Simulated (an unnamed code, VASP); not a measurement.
# Cross-check of RbH between VASP and the unnamed code

Aim: how closely do two programs agree when they are given the same cell, functional and k mesh?

Calculated with the unnamed code; plane waves, with VASP 6.6.1 beside it; band structure at PBE0.

## (1) The starting structure

The structure is cubic, space group Fm-3m (No. 225). Conventional cell: a = 6.026 Å, b = 6.026 Å, c = 6.026 Å, α = 90.00°, β = 90.00°, γ = 90.00°. Nearest to Rb lie 6 H at 3.01 Å. H has 6 Rb at 3.01 Å nearest. Farther neighbours are not listed.

As a file:

```cif
data_structure
_symmetry_space_group_name_H-M 'P 1'
_symmetry_Int_Tables_number 1
_cell_length_a 4.2607
_cell_length_b 4.2607
_cell_length_c 4.2607
_cell_angle_alpha 60.000
_cell_angle_beta 60.000
_cell_angle_gamma 60.000
_cell_volume 54.69
loop_
_atom_site_label
_atom_site_type_symbol
_atom_site_fract_x
_atom_site_fract_y
_atom_site_fract_z
_atom_site_occupancy
Rb1 Rb 0.00000 0.00000 0.00000 1
H2 H 0.50000 0.50000 0.50000 1
```

## (2) VASP: band structure, PBE0

Levels along a path test the potential and the projectors away from the mesh points.

Lines of VASP's logs that name or quote its potential files are left out.

Contents of INCAR:

```
SYSTEM = RbH
PREC = Accurate
ENCUT = 357
EDIFF = 1E-06
NELM = 100
ISMEAR = 0
SIGMA = 0.03
LREAL = .FALSE.
ALGO = Normal
LHFCALC = .TRUE.
AEXX = 0.25
GGA = PE
LASPH = .TRUE.
NBANDS = 11
PRECFOCK = Fast
HFRCUT = -1
LORBIT = 11
LWAVE = .FALSE.
LCHARG = .FALSE.
KPAR = 4
```

Contents of POSCAR:

```
RbH
1.0
    0.0000000000      3.0127650000      3.0127650000
    3.0127650000      0.0000000000      3.0127650000
    3.0127650000      3.0127650000      0.0000000000
Rb H
1 1
Direct
    0.0000000000      0.0000000000      0.0000000000
    0.5000000000      0.5000000000      0.5000000000
```

Contents of KPOINTS:

```
Automatic mesh
0
Gamma
4 4 4
0 0 0
```

Contents of KPOINTS_OPT:

```
Line mode
10
Line-mode
Reciprocal
  0.00000000   0.00000000   0.00000000 GAMMA
  0.50000000   0.00000000   0.50000000 X

  0.50000000   0.00000000   0.50000000 X
  0.50000000   0.25000000   0.75000000 W

  0.50000000   0.25000000   0.75000000 W
  0.37500000   0.37500000   0.75000000 K

  0.37500000   0.37500000   0.75000000 K
  0.00000000   0.00000000   0.00000000 GAMMA

  0.00000000   0.00000000   0.00000000 GAMMA
  0.50000000   0.50000000   0.50000000 L

  0.50000000   0.50000000   0.50000000 L
  0.62500000   0.25000000   0.62500000 U

  0.62500000   0.25000000   0.62500000 U
  0.50000000   0.25000000   0.75000000 W

  0.50000000   0.25000000   0.75000000 W
  0.50000000   0.50000000   0.50000000 L

  0.50000000   0.50000000   0.50000000 L
  0.37500000   0.37500000   0.75000000 K

  0.62500000   0.25000000   0.62500000 U
  0.50000000   0.00000000   0.50000000 X
```

The projector-augmented-wave data sets are Rb_sv and H (PBE family, release 64).

Launch:

```sh
$ mpirun -np 4 vasp_std
```

Numbers of over 12 decimals in the logs are rounded to 6 here.

Output:

```text
[banner, memory and clock lines left out]
running    4 mpi-ranks, on    1 nodes
 distrk:  each k-point on    1 cores,    4 groups
 distr:  one band on    1 cores,    1 groups

 POSCAR found type information on POSCAR RbH
 POSCAR found :  2 types and       2 ions
 LDA part: xc-table for (Slater+PW92), standard interpolation
 found WAVECAR, reading the header
 POSCAR, INCAR and KPOINTS ok, starting setup
 FFT: planning ... GRIDC
 FFT: planning ... GRID_SOFT
 FFT: planning ... GRID
 HFRCUT set to (new)   9.419020
 reading WAVECAR
 the WAVECAR file was read successfully
 initial charge from wavefunction
 entering main loop
       N       E                     dE             d eps       ncg     rms          rms(c)
DAV:   1    -0.562267953322E+01   -0.56227E+01   -0.35429E-01   212   0.335E+00    0.659E-01
DAV:   2    -0.562735085464E+01   -0.46713E-02   -0.15534E-02   200   0.609E-01    0.550E-01
DAV:   3    -0.562191361739E+01    0.54372E-02   -0.22579E-03   182   0.260E-01    0.291E-01
DAV:   4    -0.562074684557E+01    0.11668E-02   -0.23521E-03   176   0.219E-01    0.133E-01
DAV:   5    -0.562079710440E+01   -0.50259E-04   -0.84094E-04   194   0.137E-01    0.718E-02
DAV:   6    -0.562088362374E+01   -0.86519E-04   -0.16331E-04   203   0.684E-02    0.484E-02
DAV:   7    -0.562091773056E+01   -0.34107E-04   -0.27152E-05   200   0.316E-02    0.324E-02
DAV:   8    -0.562093197354E+01   -0.14243E-04   -0.59329E-06   191   0.165E-02    0.218E-02
DAV:   9    -0.562093896980E+01   -0.69963E-05   -0.22814E-06   197   0.102E-02    0.144E-02
DAV:  10    -0.562094248623E+01   -0.35164E-05   -0.10930E-06   191   0.691E-03    0.957E-03
DAV:  11    -0.562094423355E+01   -0.17473E-05   -0.54721E-07   191   0.479E-03    0.635E-03
DAV:  12    -0.562094509861E+01   -0.86506E-06   -0.27926E-07   179   0.330E-03
   1 F= -.56209451E+01 E0= -.56209451E+01  d E =-.200405E-11
 Start KPOINTS_OPT (optional k-point list driver)
k-point batch [1-8\100]
       N       E                     dE             ncg
DAV:   1    -0.825484636864E+03   -0.15121E+04      176
DAV:   2    -0.114329636273E+04   -0.31781E+03      191
DAV:   3    -0.116121731084E+04   -0.17921E+02      242
DAV:   4    -0.116186701328E+04   -0.64970E+00      231
DAV:   5    -0.116187590432E+04   -0.88910E-02      230
DAV:   6    -0.116187602347E+04   -0.11914E-03      248
DAV:   7    -0.116187602739E+04   -0.39235E-05      192
DAV:   8    -0.116187602746E+04   -0.66545E-07      141
[...]
k-point batch [97-100\100]
       N       E                     dE             ncg
DAV:   1     0.700979735487E+03   -0.15373E+04       88
DAV:   2     0.584895583504E+03   -0.11608E+03      106
DAV:   3     0.579102993095E+03   -0.57926E+01      108
DAV:   4     0.578862236936E+03   -0.24076E+00      144
DAV:   5     0.578858750225E+03   -0.34867E-02      141
DAV:   6     0.578858734964E+03   -0.15260E-04      122
DAV:   7     0.578858734800E+03   -0.16471E-06      138
```

Parts of OUTCAR (step 2):

```text
ion  position               nearest neighbor table
   1  0.000  0.000  0.000-   2 3.01   2 3.01   2 3.01   2 3.01   2 3.01   2 3.01
   2  0.500  0.500  0.500-   1 3.01   1 3.01   1 3.01   1 3.01   1 3.01   1 3.01

  LATTYP: Found a face centered cubic cell.
 ALAT       =     6.0255300000

 Subroutine GETGRP returns: Found 48 space group operations
 (whereof 48 operations were pure point group operations)

The static configuration has the point symmetry O_h .

 Found      8 irreducible k-points:

   k-points           NKPTS =      8   k-points in BZ     NKDIM =     64   number of bands    NBANDS=     11

   dimension x,y,z NGX =    28 NGY =   28 NGZ =   28
   dimension x,y,z NGXF=    56 NGYF=   56 NGZF=   56

   ENCUT  =  357.0 eV  26.24 Ry    5.12 a.u.   6.56  6.56  6.56*2*pi/ulx,y,z

   NELECT =      10.0000    total number of electrons

 k-points in reciprocal lattice and weights: Automatic mesh
   0.00000000  0.00000000  0.00000000       0.016
   0.25000000  0.00000000  0.00000000       0.125
   0.50000000  0.00000000  0.00000000       0.062
   0.25000000  0.25000000  0.00000000       0.094
   0.50000000  0.25000000  0.00000000       0.375
  -0.25000000  0.25000000  0.00000000       0.188
   0.50000000  0.50000000  0.00000000       0.047
  -0.25000000  0.50000000  0.25000000       0.094

  exchange ACFDT corr.  =         0.00000000  see jH, gK, PRB 81, 115126

 average (electrostatic) potential at core
       1 -34.8156       2 -29.4842

 E-fermi :  -2.0399

 k-point     1 :       0.0000    0.0000    0.0000
  band No.  band energies     occupation
      1     -30.1673      2.00000
      2     -12.8714      2.00000
      3     -12.8714      2.00000
      4     -12.8714      2.00000
      5      -4.1648      2.00000
      6       6.5485      0.00000
      7       6.6954      0.00000
      8       6.6954      0.00000
      9       6.6954      0.00000
     10       8.6424      0.00000
    ...

 k-point     2 :       0.2500    0.0000    0.0000
  band No.  band energies     occupation
      1     -30.1464      2.00000
      2     -13.1548      2.00000
      3     -12.9008      2.00000
      4     -12.9008      2.00000
      5      -3.2899      2.00000
      6       4.2376      0.00000
      7       6.6289      0.00000
      8       6.6289      0.00000
      9       6.7600      0.00000
     10       8.3358      0.00000
    ...

 k-point     3 :       0.5000    0.0000    0.0000
  band No.  band energies     occupation
      1     -30.1250      2.00000
      2     -13.4130      2.00000
      3     -12.9291      2.00000
      4     -12.9291      2.00000
      5      -2.1743      2.00000
      6       2.4557      0.00000
      7       6.0428      0.00000
      8       6.0428      0.00000
      9       7.7711      0.00000
     10      10.1004      0.00000
    ...

  energy-cutoff  :      357.00
  volume of cell :       54.69
      direct lattice vectors                 reciprocal lattice vectors
     0.000000000  3.012765000  3.012765000    -0.165960505  0.165960505  0.165960505
     3.012765000  0.000000000  3.012765000     0.165960505 -0.165960505  0.165960505
     3.012765000  3.012765000  0.000000000     0.165960505  0.165960505 -0.165960505

 POSITION                                       TOTAL-FORCE (eV/Angst)
 -----------------------------------------------------------------------------------
      0.00000      0.00000      0.00000         0.000000      0.000000      0.000000
      3.01276      3.01276      3.01276         0.000000      0.000000     -0.000000
 -----------------------------------------------------------------------------------
    total drift:                                0.000000     -0.000000     -0.000000

  FREE ENERGIE OF THE ION-ELECTRON SYSTEM (eV)
  ---------------------------------------------------
  free  energy   TOTEN  =        -5.6209450986 eV

  energy  without entropy=       -5.6209450986  energy(sigma->0) =       -5.62094510

 total charge
# of ion       s       p       d       tot
------------------------------------------
    1        1.946   5.409   0.020   7.376
    2        0.495   0.000   0.000   0.495
--------------------------------------------------
tot          2.441   5.410   0.020   7.871

[... 3 further parts left out ...]
```

The k-mesh is coarse for unscreened exact exchange, which converges slowly with it.

## (3) the unnamed code: band structure, PBE0

The unnamed code runs on its default PAW (the set named soft_2) files.

The same cell, functional, mesh and smearing now go to the unnamed code, which takes its cutoff from its data sets.

Contents of input.yaml:

```yaml
crystal:
  lattice:
    - [0.0, 3.012765, 3.012765]
    - [3.012765, 0.0, 3.012765]
    - [3.012765, 3.012765, 0.0]
  atoms:
    - { symbol: Rb, position: [0.0, 0.0, 0.0] }
    - { symbol: H, position: [0.5, 0.5, 0.5] }
hamiltonian:
  xc: pbe0
  pseudopotentials: { kind: paw }
kpoints:
  mp_grid: { grid: [4, 4, 4] }
  band_path:
    path:
      - [0.0, 0.0, 0.0]
      - [0.5, 0.0, 0.5]
      - [0.5, 0.22222, 0.72222]
      - [0.40278, 0.34722, 0.75]
      - [0.125, 0.125, 0.25]
      - [0.27778, 0.27778, 0.27778]
      - [0.5, 0.5, 0.5]
      - [0.55556, 0.38889, 0.55556]
      - [0.58333, 0.25, 0.66667]
      - [0.5, 0.30556, 0.69444]
      - [0.48611, 0.48611, 0.52778]
      - [0.625, 0.25, 0.625]
      - [0.5, 0.0, 0.5]
    npoints: 1
scf:
  occupations: { method: gaussian, width: 0.03 }
  n_extra_bands: 7
output:
  forces: true
  stress: true
  eigenvalues: true
```

Launch:

```sh
$ dft run input.yaml --threads 4 --pin off --max-ram 9216MiB --backend cpu --events-out ev --progress --plain --runs-dir out
```

Output:

```text
Warning: output.stress: scf.convergence.dr2_threshold = 1e-7 eV (the SCF's general default) is looser than the 2e-10 eV advised for a printed stress (1e-10 eV for each atom of the cell: 2). What an SCF threshold leaves in a stress goes as its square root, and in the free energy as the threshold itself, and one threshold admits the most on a small cell: [figures from the program's tests cut] Set scf.convergence.dr2_threshold to 2e-10 eV or tighter. The threshold is an SCF's pass mark: one that does not reach it within its budget of iterations ends unconverged, or closes short of it on a stop that the run arms, and scf.convergence.dr2_threshold's page says what that costs each kind of run
Warning: output.stress: scf.exx.energy_threshold = 1e-6 eV is looser than the 2e-8 eV advised for a stress under a hybrid functional (1e-8 eV for each atom of the cell: 2). Every SCF of the exchange loop can meet its threshold on dr2 while the loop round them stops early: no threshold on dr2 bounds what that leaves in the stress. Set scf.exx.energy_threshold to 2e-8 eV or tighter. The threshold is the loop's pass mark: a loop that does not reach it within its budget of cycles ends unconverged, and scf.exx.energy_threshold's page has the law
scf.n_extra_bands = 7 over 5 filled bands (N_el = 10.0): the run solves 12 bands
Engine: dft, aarch64-unknown-linux-gnu
Pseudopotentials: kind: paw
Pseudopotential: Rb, paw, valence charge 9, recommended cutoff 420 eV (normal), Rb.paw
Pseudopotential: H, paw, valence charge 1, recommended cutoff 420 eV (normal), H.paw
Functional definition: PBE0
  parameter a = 0.25
  parameter kappa = 0.804
  parameter beta = 0.066725
  exchange = (1 - a)*pbe_x(kappa = kappa, mu = beta*pi^2/3) + a*exact_x
  correlation = pbe_c(beta = beta)
Crystal: 2 atoms, lattice volume = 54.692 Å³
Basis set: ecut = 420 eV, 1067 PW (Γ), exchange–correlation on 60×60×60 points (8 copies of the dense FFT grid, shifted against one another)
Bands: 12, of which v1, the nominal top of the filled ones, is band 5 counted from 1 (4 counted from 0)
Symmetry: 48 space group operations
Space group: Fm-3m (ITA 225), of the structure as read, at distance tolerance 3.8e-5 Å
k-points: 8 of 64
Non-local potential: Rb, projectors of the file, l = 0: 3, l = 1: 2, l = 2: 2
Non-local potential: H, projectors of the file, l = 0: 2, l = 1: 1
PAW form: soft (Blöchl's): semilocal exchange-correlation on the pseudo side does not see the compensation charge
PAW frozen core: Rb, regenerated for the run's functional, and the local potential with it (the file was generated under x = pbe(κ = 0.804, μ = 0.219515), c = pbe(β = 0.066725))
PAW one-centre angular grid: Rb, 110 points (default); XC on 64 Gauss nodes
PAW one-centre angular grid: H, 110 points (default); XC on 64 Gauss nodes
Initial density: superposition of atomic densities (neutral atoms: chi_scale 0, normalization atom), corrected by the library's trained network
Initial wavefunctions: pseudopotential atomic-orbital guess
Functional: x = pbe(κ = 0.804, μ = 0.219515), c = pbe(β = 0.066725), warm-up for x = 0.75 pbe(κ = 0.804, μ = 0.219515) + 0.25 exact, c = pbe(β = 0.066725)
SCF iter   1: F=—  HF=-3283.540873 eV  |F-HF|=—  |Δ(HF+E_count)|=         —  Δρ=9.22e-4  dr2=4.93e-4  ethr=1.77e-3  ⟨swp⟩=2.0  Hψ=725  notcnv=0
preconditioner: auto → none  [insulator: Δε(μ)=2.922 eV  Ē_g=15.709 eV  σ=0.030 eV  W_gap=1.00  n_scr=8 (ndim 8)  ℏωp=14.2 eV  f_vac=0.024  D(μ)=0.00/eV (n_scr^D=0)]
iter 2 solved again at ethr=1.42e-7 eV; its pass at ethr=4.93e-6 eV (dr2=1.42e-5 eV) is discarded
SCF iter   2: F=-3283.540784 eV  HF=-3283.540759 eV  |F-HF|=2.53e-5  |Δ(HF+E_count)|=   1.14e-4  Δρ=2.05e-4  dr2=1.32e-5  ethr=1.42e-7  ⟨swp⟩=2.6  Hψ=323  notcnv=0
SCF 1 stopped early in 2 iterations: F = -3283.540784 eV  dr2 = 1.32e-5
  greatest PAW one-centre occupation: 0.973 electrons in one spin orbital (limit 2), on the Rb atom at site 0 (counted from 0), in its partial waves of l = 0
Initial density: handed on by an earlier stage of this run
Initial wavefunctions: those handed on with the density
Functional: x = 0.75 pbe(κ = 0.804, μ = 0.219515) + 0.25 exact, c = pbe(β = 0.066725)
Frozen-core exchange: fock
SCF iter   1: F=—  HF=-3285.931997 eV  |F-HF|=—  |Δ(HF+E_count)|=         —  Δρ=1.45e-3  dr2=8.85e-4  ethr=1.32e-6  ⟨swp⟩=7.1  Hψ=482  notcnv=0
preconditioner: auto → none  [insulator: Δε(μ)=4.611 eV  Ē_g=18.244 eV  σ=0.030 eV  W_gap=1.00  n_scr=8 (ndim 8)  ℏωp=14.2 eV  f_vac=0.025  D(μ)=0.00/eV (n_scr^D=0)]
SCF iter   2: F=—  HF=-3285.931975 eV  |F-HF|=—  |Δ(HF+E_count)|=   2.21e-5  Δρ=7.31e-4  dr2=3.38e-4  ethr=1.32e-6  ⟨swp⟩=3.0  Hψ=160  notcnv=0
SCF iter   3: F=—  HF=-3285.933472 eV  |F-HF|=—  |Δ(HF+E_count)|=   1.50e-3  Δρ=2.40e-4  dr2=4.81e-5  ethr=1.32e-6  ⟨swp⟩=3.2  Hψ=173  notcnv=0
SCF iter   4: F=—  HF=-3285.933474 eV  |F-HF|=—  |Δ(HF+E_count)|=   1.64e-6  Δρ=2.51e-5  dr2=4.60e-6  ethr=4.00e-7  ⟨swp⟩=3.0  Hψ=148  notcnv=0
SCF iter   5: F=-3285.933499 eV  HF=-3285.933499 eV  |F-HF|=1.08e-7  |Δ(HF+E_count)|=   2.55e-5  Δρ=2.87e-5  dr2=1.02e-6  ethr=3.34e-9  ⟨swp⟩=3.8  Hψ=255  notcnv=0  defer=1
SCF 2 stopped early in 5 iterations: F = -3285.933499 eV  dr2 = 1.02e-6
hybrid outer 1: dexx = +1.727e-3 eV, tail = 3.02e-6 eV
Frozen-core exchange: fock
SCF iter   1: F=—  HF=-3285.933507 eV  |F-HF|=—  |Δ(HF+E_count)|=         —  Δρ=1.56e-5  dr2=1.35e-7  ethr=1.51e-7  ⟨swp⟩=4.4  Hψ=254  notcnv=0
preconditioner: auto → none  [insulator: Δε(μ)=4.632 eV  Ē_g=18.264 eV  σ=0.030 eV  W_gap=1.00  n_scr=8 (ndim 8)  ℏωp=14.2 eV  f_vac=0.034  D(μ)=0.00/eV (n_scr^D=0)]
SCF iter   2: F=-3285.933507 eV  HF=-3285.933507 eV  |F-HF|=7.36e-9  |Δ(HF+E_count)|=   1.74e-9  Δρ=5.82e-6  dr2=1.13e-8  ethr=1.30e-9  ⟨swp⟩=3.0  Hψ=174  notcnv=0
SCF 3 converged in 2 iterations: F = -3285.933507 eV  dr2 = 1.13e-8
  Residual-converged pass: ⟨swp⟩=3.0  Hψ=184  notcnv=0  max |occ|·‖R‖ = 2.3e-6 eV (tolerance 2.4e-6 eV)  dr2=1.14e-8  dr2_onsite=1.54e-9  max |Δocc| = 0.0e0
hybrid outer 2: dexx = +2.867e-8 eV, tail = 2.62e-8 eV, Δε = 1.51e-3 eV (about 2.13e-4 eV left of the loop's levels)
NSCF: frozen V_eff on 13 k-points
hybrid SCF converged: 2 outer / 7 inner (+2 warm-up), last move |dexx| = 2.87e-8 eV, tail = 2.62e-8 eV
Stability not checked: this state was not tested for a lower state beside it, because the functional holds exact exchange (a hybrid, or Hartree-Fock), whose exchange loop this test does not read (fock_operator; see scf.lower_state_search)
Free energy (F): -3285.933507 eV
Frozen-core exchange: fock
Harris-Foulkes:  -3285.933507 eV  (|F-HF|=7.36e-9)
Internal energy: -3285.933507 eV  (E = F + TS)
E sigma→0 (E₀):  -3285.933507 eV
Fermi energy:    3.393888 eV
--- Per-component energies (eV) ---
  E_band       = -111.804897
  E_kinetic    = 205.696078
  E_local      = -577.791357  (includes V_loc(G=0)·N_el)
  E_nonlocal   = 173.780687
  E_hartree    = 145.822119
  E_xc         = -107.754895
  E_vxc        = -114.814013  (∫ρ·V_xc dr)
  E_exx        = -25.654660  (= α·E_x^exact, valence–valence)
  E_paw        = -2627.011302  (= ΣΔE_a)
  E_vpaw       = -39.010565  (= ΣTr[D̂ρ^β])
  E_aug_tail   = -0.001052  (compensation charges beyond the density's cutoff)
  E_ewald      = -472.665779
  E_core_change = -0.353347  (= ΣΔE_core)
  E_smearing   = -0.000000  (= −TS)
  E_closure    = -0.000000  (closes the sum)
  Σ components = -3285.933507   (vs F -3285.933507, Δ=0.00e0)
--- Forces (eV/Å), atoms counted from 1 ---
  atom   1  Rb     0.00000000    -0.00000000     0.00000000
  atom   2  H      0.00000000    -0.00000000    -0.00000000
  max |Σ_I F_I| component: 9.78e-31 eV/Å
--- Stress (GPa, compression-positive) ---
       -0.030922       0.000000       0.000000
        0.000000      -0.030922      -0.000000
        0.000000       0.000000      -0.030922
  P = ⅓ Tr σ = -0.0309 GPa (-0.309 kbar)
--- Band table (eV; the first three rows and the last of 8) ---
  k-point 0: bands = [... 1 lower, -9.6280, -9.6280, -9.6280, -0.9086, 9.7967, 9.9483, 9.9483, 9.9483, ... 3 higher]
  k-point 1: bands = [... 1 lower, -9.9110, -9.6570, -9.6570, -0.0337, 7.4867, 9.8806, 9.8806, 10.0022, ... 3 higher]
  k-point 2: bands = [... 1 lower, -10.1681, -9.6856, -9.6856, 1.0782, 5.7096, 9.2971, 9.2971, 11.0100, ... 3 higher]
  k-point 7: bands = [... 1 lower, -9.9374, -9.9374, -9.8243, 0.6531, 7.8272, 7.8272, 9.1866, 13.1671, ... 3 higher]
```

Run time: 9.8 s. Hardware: 4 threads of Arm Neoverse V1, shared host; peak memory 0.51 GiB; 34 s of CPU time.

## (4) Side by side

Known differences besides the PAW data sets themselves: exact exchange at q = 0 is treated differently, which shows on coarse meshes; VASP keeps PBE cores, the unnamed code makes them for the functional; the cutoff is 420 eV in the unnamed code and 357 eV in VASP; VASP takes a coarser grid for exact exchange (PRECFOCK = Fast). Total energies have different zeros and are not compared.

Both answers:

| quantity | unnamed code | VASP | difference |
| --- | --- | --- | --- |
| gap over the path points (eV) | 4.631 | 4.630 | +0.001 |

Levels at points of the path, from each program's valence-band top (eV; 1 filled, then empty):

| k (reciprocal lattice) | unnamed code | VASP |
| --- | --- | --- |
| 0.000 0.000 0.000 | -1.99 8.72 8.87 8.87 | -1.99 8.72 8.87 8.87 |
| 0.500 0.000 0.500 | -0.79 6.42 7.20 10.92 | -0.79 6.41 7.19 10.93 |
| 0.500 0.222 0.722 | -0.44 6.68 6.82 8.16 | -0.43 6.68 6.81 8.17 |
| 0.403 0.347 0.750 | -0.46 6.27 6.96 9.13 | -0.45 6.27 6.95 9.14 |
| 0.125 0.125 0.250 | -1.39 7.28 7.81 9.29 | -1.39 7.28 7.81 9.29 |
| 0.278 0.278 0.278 | -0.94 6.09 8.71 8.71 | -0.95 6.10 8.71 8.71 |
| 0.500 0.500 0.500 | 0.00 4.63 8.22 8.22 | 0.00 4.63 8.22 8.22 |
| 0.556 0.389 0.556 | -0.14 5.12 7.51 8.57 | -0.14 5.12 7.50 8.57 |
| 0.583 0.250 0.667 | -0.45 6.32 6.94 8.90 | -0.45 6.32 6.93 8.91 |
| 0.500 0.306 0.694 | -0.38 6.30 6.85 8.48 | -0.37 6.30 6.85 8.49 |

Among the levels compared (up to four filled and three empty ones at each point), filled levels agree within 4 meV and empty ones within 15 meV.

## (5) Results

```
difference in gap over the path points (band structure, PBE0) : 0.0011 eV
```

**Reading.** The difference in gap over the path points is 0.0011 eV (band structure, PBE0), within the 0.08 eV picked in this series as the mark of a large difference. 1 further run on this material is not shown. Differences of this kind measure data sets and numerical settings, not the functional's error against experiment.

[Lines on the potential files, build, host, timing and source positions are cut from VASP's logs without a mark.]

[Logs are printed without paths, hosts, clocks, repeated set-up lines and the standing remarks that a program may print on its own settings, such as how far it seeks lower states.]

[Hosts, paths, dates, database ids (printed as entryN), source tags and the programs' standing remarks are cut or masked in the printed files.]
